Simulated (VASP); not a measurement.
# YSi2 (P6/mmm) in VASP: notebook

YSi2 is run at these levels: PBEsol; tasks: single point.

Everything below comes from runs of VASP 6.6.1. Logs are shortened: lines on timing, memory, paths and dates and some standing lists are left out, and cuts for length are marked.

### 1 The cell of the first run

The structure is hexagonal, space group P6/mmm (No. 191). The conventional cell has a = 3.932 Å, b = 3.932 Å, c = 3.665 Å, α = 90.00°, β = 90.00°, γ = 120.00°. Within 4.0 Å of Y (site symmetry 6/mmm) lie 12 Si at 2.92 Å and 8 Y at 3.67 to 3.93 Å. Within 3.0 Å of Si (site symmetry -6m2) lie 3 Si at 2.27 Å and 6 Y at 2.92 Å.

### 2 Single point, PBEsol (16.36 Å³/atom)

INCAR

```
SYSTEM = YSi2
PREC     = Accurate       ! precision mode
ENCUT    = 520            ! plane-wave cutoff, eV
EDIFF    = 1E-6           ! SCF threshold, eV
ISMEAR   = 1              ! smearing method
SIGMA    = 0.35           ! smearing width, eV
LREAL    = .FALSE.        ! projectors in reciprocal space
LASPH    = .TRUE.         ! aspherical terms in the spheres
NELM     = 60             ! most SCF steps
ALGO     = Normal         ! electronic algorithm
ISIF     = 2              ! what is computed and relaxed
LWAVE    = .FALSE.        ! write WAVECAR
LCHARG   = .FALSE.        ! write CHGCAR
GGA      = PS             ! functional
NBANDS   = 16             ! bands
```

KPOINTS

```
regular mesh
0
G
  12 12 12
  0 0 0
```

POSCAR

```
YSi2
1.0
    3.9322940538      0.0000000000      0.0000000000
   -1.9661470269      3.4054665457      0.0000000000
    0.0000000000      0.0000000000      3.6652912875
Y Si
1 2
Direct
    0.0000000000      0.0000000000      0.0000000000
    0.3333333333      0.6666666667      0.5000000000
    0.6666666667      0.3333333333      0.5000000000
```

Potentials or basis: VASP PAW PBE potentials, release 64 (Y_sv, Si).

Command:

```console
cat potpaw_PBE.64/Y_sv/POTCAR potpaw_PBE.64/Si/POTCAR > POTCAR
mpirun -np 1 vasp_std > vasp.out
```

OUTCAR:

```text
SYSTEM = YSi2
   PREC = Accurate
   ENCUT = 520
   EDIFF = 1E-6
   ISMEAR = 1
   LREAL = .FALSE.
   LASPH = .TRUE.
   NELM = 60
   ISIF = 2
   GGA = PS

 ion  position               nearest neighbor table
   1  0.000  0.000  0.000-   2 2.92   3 2.92   2 2.92   3 2.92   2 2.92   2 2.92   3 2.92   3 2.92
                             3 2.92   3 2.92   2 2.92   2 2.92
   2  0.333  0.667  0.500-   3 2.27   3 2.27   3 2.27   1 2.92   1 2.92   1 2.92   1 2.92   1 2.92
                             1 2.92
   3  0.667  0.333  0.500-   2 2.27   2 2.27   2 2.27   1 2.92   1 2.92   1 2.92   1 2.92   1 2.92
                             1 2.92

  LATTYP: Found a hexagonal cell.
 ALAT       =     3.9322940538
 C/A-ratio  =     0.9321000000

  Lattice vectors:

 A1 = (   3.9322940538,   0.0000000000,   0.0000000000)
 A2 = (  -1.9661470269,   3.4054665457,   0.0000000000)
 A3 = (   0.0000000000,   0.0000000000,   3.6652912875)

Analysis of symmetry for initial positions (statically):
=====================================================================
 Subroutine PRICEL returns:
 Original cell was already a primitive cell.

 Routine SETGRP: Setting up the symmetry group for a
 hexagonal supercell.

 Subroutine GETGRP returns: Found 24 space group operations
 (whereof 24 operations were pure point group operations)
 out of a pool of 24 trial point group operations.

The static configuration has the point symmetry D_6h.

Analysis of symmetry for dynamics (positions and initial velocities):
=====================================================================
 Subroutine PRICEL returns:
 Original cell was already a primitive cell.

 Routine SETGRP: Setting up the symmetry group for a
 hexagonal supercell.

 Subroutine GETGRP returns: Found 24 space group operations
 (whereof 24 operations were pure point group operations)
 out of a pool of 24 trial point group operations.

The dynamic configuration has the point symmetry D_6h.

 Subroutine INISYM returns: Found 24 space group operations
 (whereof 24 operations are pure point group operations),
 and found     1 'primitive' translations

----------------------------------------------------------------------------------------

                                     Primitive cell

  volume of cell :      49.0830

  direct lattice vectors                    reciprocal lattice vectors
     3.932294054  0.000000000  0.000000000     0.254304481  0.146822761  0.000000000
    -1.966147027  3.405466546  0.000000000     0.000000000  0.293645522  0.000000000
     0.000000000  0.000000000  3.665291288     0.000000000  0.000000000  0.272829612

  length of vectors
     3.932294054  3.932294054  3.665291288     0.293645522  0.293645522  0.272829612

  position of ions in fractional coordinates (direct lattice)
     0.000000000  0.000000000  0.000000000
     0.333333333  0.666666667  0.500000000
     0.666666667  0.333333333  0.500000000

  ion indices of the primitive-cell ions
   primitive index   ion index
                 1           1
                 2           2
                 3           3

----------------------------------------------------------------------------------------

 KPOINTS: regular mesh

Automatic generation of k-mesh.
 Grid dimensions read from file:
 generate k-points for:   12   12   12

 Generating k-lattice:

  Cartesian coordinates                     Fractional coordinates (reciprocal lattice)
     0.021192040  0.012235230  0.000000000     0.083333333 -0.000000000  0.000000000
     0.000000000  0.024470460  0.000000000     0.000000000  0.083333333  0.000000000
     0.000000000  0.000000000  0.022735801     0.000000000  0.000000000  0.083333333

  Length of vectors
     0.024470460  0.024470460  0.022735801

  Shift w.r.t. Gamma in fractional coordinates (k-lattice)
     0.000000000  0.000000000  0.000000000

 Subroutine IBZKPT returns following result:
 ===========================================

 Found    133 irreducible k-points:

 Following reciprocal coordinates:
            Coordinates               Weight
  0.000000  0.000000  0.000000      1.000000
  0.083333  0.000000  0.000000      6.000000
  0.166667  0.000000  0.000000      6.000000
  0.250000  0.000000  0.000000      6.000000
  0.333333  0.000000  0.000000      6.000000
  0.416667  0.000000  0.000000      6.000000
[... 16 lines left out ...]
  0.250000  0.000000  0.083333     12.000000
  0.333333  0.000000  0.083333     12.000000
 [... further k-points ...]
   k-points           NKPTS =    133   k-points in BZ     NKDIM =    133   number of bands    NBANDS=     16
   number of dos      NEDOS =    301   number of ions     NIONS =      3
   total plane-waves  NPLWV =  25200
   dimension x,y,z NGX =    30 NGY =   30 NGZ =   28
   dimension x,y,z NGXF=    60 NGYF=   60 NGZF=   56
   ions per type =               1   2
   NGX,Y,Z   is equivalent  to a cutoff of  12.68, 12.68, 12.70 a.u.
   NGXF,Y,Z  is equivalent  to a cutoff of  25.37, 25.37, 25.40 a.u.
 SYSTEM =  YSi2
   PREC   = accura    normal or accurate (medium, high low for compatibility)
   ISTART =      0    job   : 0-new  1-cont  2-samecut
   ICHARG =      2    charge: 1-file 2-atom 10-const
   ISPIN  =      1    spin polarized calculation?
   LNONCOLLINEAR =      F non collinear calculations
   LSORBIT =      F    spin-orbit coupling
   LASPH  =      T    aspherical Exc in radial PAW
   ENCUT  =  520.0 eV  38.22 Ry    6.18 a.u.   7.31  7.31  6.82*2*pi/ulx,y,z
   NELM   =     60;   NELMIN=  2; NELMDL= -5     # of ELM steps
   EDIFF  = 0.1E-05   stopping-criterion for ELM
   LREAL  =      F    real-space projection
   EDIFFG = 0.1E-04   stopping-criterion for IOM
   NSW    =      0    number of steps for IOM
   IBRION =     -1    ionic relax: 0-MD 1-quasi-New 2-CG
   NFREE  =      0    steps in history (QN), initial steepest desc. (CG)
   ISIF   =      2    stress and relaxation
   ISYM   =      2    0-nonsym 1-usesym 2-fastsym
   POTIM  = 0.5000    time-step for ionic-motion
   TEBEG  =    0.0;   TEEND  =   0.0 temperature during run
   PSTRESS=    0.0 pullay stress
   NELECT =      19.0000    total number of electrons
   NUPDOWN=      -1.0000    fix difference up-down
   EMIN   =  10.00;   EMAX   =-10.00  energy-range for DOS
   EFERMI =   0.00;   METHOD = LEGACY
   ISMEAR =     1;   SIGMA  =   0.35  broadening in eV -4-tet -1-fermi 0-gaus
   EFERMI_NEDOS =   21; number of points for ismear=-14 and -15
   IALGO  =     38    algorithm
   IMIX   =      4    mixing-type and parameters
     AMIX     =   0.40;   BMIX     =  1.00
     AMIX_MAG =   1.60;   BMIX_MAG =  1.00
  volume/ion in A,a.u.               =      16.36       110.41
  Fermi-wavevector in a.u.,A,eV,Ry     =   1.193115  2.254661 19.368214  1.423524
  Thomas-Fermi vector in A             =   2.329137
   LORBIT       =      0    0 simple, 1 ext, 2 COOP (PROOUT), +10 PAW based schemes
   GGA     = PS    functional components
   LHFCALC =     F    Hartree Fock is set to
   AEXX    =    0.0000 exact exchange contribution
   IVDW    =     0    specifies the selected vdW correction
   LEPSILON=     F    determine dielectric tensor
   LRPA    =     F    only Hartree local field effects (RPA)
 non-spin polarized calculation
 Methfessel and Paxton  Order N= 1 SIGMA  =   0.35
  energy-cutoff  :      520.00
  volume of cell :       49.08
 maximum number of plane-waves:      1346
 NGX is ok and might be reduce to    30
   NGX = 15   NGY = 15   NGZ = 13

 number of electron      18.9999999 magnetization

 Free energy of the ion-electron system (eV)
  ---------------------------------------------------
  ext. energy  EPLUGINS =         0.00000000
  ---------------------------------------------------
  free energy    TOTEN  =       -19.88795555 eV

  energy without entropy =      -19.88121294  energy(sigma->0) =      -19.88570802

 E-fermi :   8.4408     XC(G=0): -11.3304

 val. band max:        8.4380880323   @ k =   0.4167   0.0833   0.4167
 cond. band min:       8.4408880168   @ k =   0.0833   0.0833   0.0833
 fundamental gap:      0.0027999845
 Fermi energy:         8.4407709466

 k-point     1 :       0.0000    0.0000    0.0000
  band No.  band energies     occupation
      1     -33.5613      2.00000
      2     -13.6547      2.00000
      3     -13.6547      2.00000
      4     -13.6433      2.00000
      5      -4.4445      2.00000
      6       4.4537      2.00000
[... 8 lines left out ...]
     15      13.0465     -0.00000
     16      13.0465     -0.00000

 k-point     2 :       0.0833    0.0000    0.0000
  band No.  band energies     occupation
      1     -33.5601      2.00000
      2     -13.6769      2.00000
      3     -13.6592      2.00000
      4     -13.6404      2.00000
      5      -4.3408      2.00000
      6       3.9119      2.00000
[... 8 lines left out ...]
     15      13.0365     -0.00000
     16      13.2192     -0.00000

 k-point     3 :       0.1667    0.0000    0.0000
  band No.  band energies     occupation
      1     -33.5567      2.00000
      2     -13.7368      2.00000
      3     -13.6714      2.00000
      4     -13.6326      2.00000
      5      -4.0374      2.00000
      6       2.8767      2.00000
[... 8 lines left out ...]
     15      12.8892     -0.00000
     16      13.7081     -0.00000

 k-point     4 :       0.2500    0.0000    0.0000
  band No.  band energies     occupation
      1     -33.5522      2.00000
      2     -13.8163      2.00000
      3     -13.6881      2.00000
      4     -13.6218      2.00000
      5      -3.5558      2.00000
      6       1.7829      2.00000
[... 8 lines left out ...]
     15      12.7014     -0.00000
     16      14.0973     -0.00000
[... 324 lines left out ...]
 k-point    22 :       0.1667    0.0000    0.0833
  band No.  band energies     occupation
      1     -33.5552      2.00000
      2     -13.7341      2.00000
      3     -13.6684      2.00000
      4     -13.6611      2.00000
      5      -3.9629      2.00000
      6       2.9176      2.00000
[... 8 lines left out ...]
     15      12.4693     -0.00000
     16      13.2590     -0.00000

 k-point    23 :       0.2500    0.0000    0.0833
  band No.  band energies     occupation
      1     -33.5507      2.00000
      2     -13.8121      2.00000
      3     -13.6850      2.00000
      4     -13.6493      2.00000
      5      -3.4944      2.00000
      6       1.8148      2.00000
[... 8 lines left out ...]
     15      12.8432     -0.00000
     16      14.0061     -0.00000

 k-point    24 :       0.3333    0.0000    0.0833
  band No.  band energies     occupation
      1     -33.5461      2.00000
      2     -13.8879      2.00000
      3     -13.7015      2.00000
      4     -13.6374      2.00000
      5      -2.8817      2.00000
      6       0.7557      2.00000
[... 8 lines left out ...]
     15      13.4994     -0.00000
     16      14.1553     -0.00000

 [... further k-points ...]
[... 5 lines left out ...]
  --------------------------------------------------------------------------------------
  -------------------------------------------------------------------------------------
  Total        4.6435394      4.6435394      4.6321374      0.0000000      0.0000000      0.0000000
  in kB      151.5753637    151.5753637    151.2031770      0.0000000      0.0000000      0.0000000
  external PRESSURE =     151.4513014 kB  Pullay stress =       0.0000000 kB

 VOLUME and BASIS-vectors are now :
 -----------------------------------------------------------------------------
  energy-cutoff  :      520.00
  volume of cell :       49.08
      direct lattice vectors                 reciprocal lattice vectors
     3.932294054  0.000000000  0.000000000     0.254304481  0.146822761  0.000000000
    -1.966147027  3.405466546  0.000000000     0.000000000  0.293645522  0.000000000
     0.000000000  0.000000000  3.665291288     0.000000000  0.000000000  0.272829612

 POSITION                                       TOTAL-FORCE (eV/Angst)
 -----------------------------------------------------------------------------------
      0.00000      0.00000      0.00000         0.000000      0.000000     -0.000000
     -0.00000      2.27031      1.83265        -0.000000      0.000000     -0.000000
      1.96615      1.13516      1.83265         0.000000     -0.000000      0.000000
 -----------------------------------------------------------------------------------
    total drift:                                0.000000     -0.000000      0.000000

  FREE ENERGIE OF THE ION-ELECTRON SYSTEM (eV)
  ---------------------------------------------------
  free  energy   TOTEN  =       -19.8879555531 eV

  energy  without entropy=      -19.8812129394  energy(sigma->0) =      -19.88570802
```

It took 3 min on 1 thread of Intel Xeon 8259CL, shared host; peak memory 0.26 GiB.

What came out:

* Free energy: -19.8880 eV
* Pressure: 15.1 GPa
* Band gap on the k mesh: zero (an odd number of electrons rules out a gap without spin polarisation)

Caveat: the cell stands under pressure; so wide a smearing shifts energies and pressures; the PAW data sets were made with another functional, which shifts forces and pressure a little.

### 3 Single point, PBEsol (17.11 Å³/atom)

This run uses another cell than the first one, of 17.11 Å³/atom.

INCAR

```
SYSTEM = YSi2
ALGO = Normal
EDIFF = 1E-6
ENCUT = 520
GGA = PS
ISIF = 2
ISMEAR = 1
LASPH = .True.
LCHARG = .False.
LREAL = .False.
LWAVE = .False.
NBANDS = 16
NELM = 80
PREC = Accurate
SIGMA = 0.35
```

KPOINTS

```
k-points
0
Gamma
  12 12 12
  0 0 0
```

POSCAR

```
YSi2
1.0
    3.9511701112      0.0000000000      0.0000000000
   -1.9755850556      3.4218136910      0.0000000000
    0.0000000000      0.0000000000      3.7954410086
Y Si
1 2
Direct
    0.0000000000      0.0000000000      0.0000000000
    0.3333333333      0.6666666667      0.5000000000
    0.6666666667      0.3333333333      0.5000000000
```

Potentials or basis: VASP PAW PBE potentials, release 64 (Y_sv, Si).

Command:

```console
cat potpaw_PBE.64/Y_sv/POTCAR potpaw_PBE.64/Si/POTCAR > POTCAR
mpirun -np 1 vasp_std > vasp.out
```

Run time: 3.1 min. Hardware: 1 thread of Intel Xeon 8259CL, shared host; peak memory 0.27 GiB.

Results (log left out):

```yaml
Free_energy: -20.0503 eV
Pressure: 9.4 GPa
Band_gap_on_the_k_mesh: zero (an odd number of electrons rules out a gap without spin polarisation)
```

Stress tensor (GPa, compression positive):
```
10.12  0.00  0.00
 0.00 10.12  0.00
 0.00  0.00  7.87
```

Levels at points of the mesh, in eV from the Fermi level:
| k point | band 8 | band 9 | band 10 | band 11 | band 12 | band 13 |
| --- | --- | --- | --- | --- | --- | --- |
| (0.00, 0.00, 0.00) | -2.09 | -1.74 | -0.88 | 1.06 | 1.06 | 2.74 |
| (0.50, 0.00, 0.00) | -2.95 | -2.55 | 1.14 | 1.60 | 3.07 | 3.20 |
| (0.00, 0.00, 0.50) | -2.67 | -1.46 | -1.46 | 0.40 | 0.40 | 0.58 |
| (0.50, 0.00, 0.50) | -3.75 | -3.38 | -0.16 | 3.87 | 3.91 | 4.21 |

Caveat: the cell stands under pressure; so wide a smearing shifts energies and pressures; the PAW data sets were made with another functional, which shifts forces and pressure a little.

The gap in the log of VASP goes by the Fermi energy; the results here count the filled bands.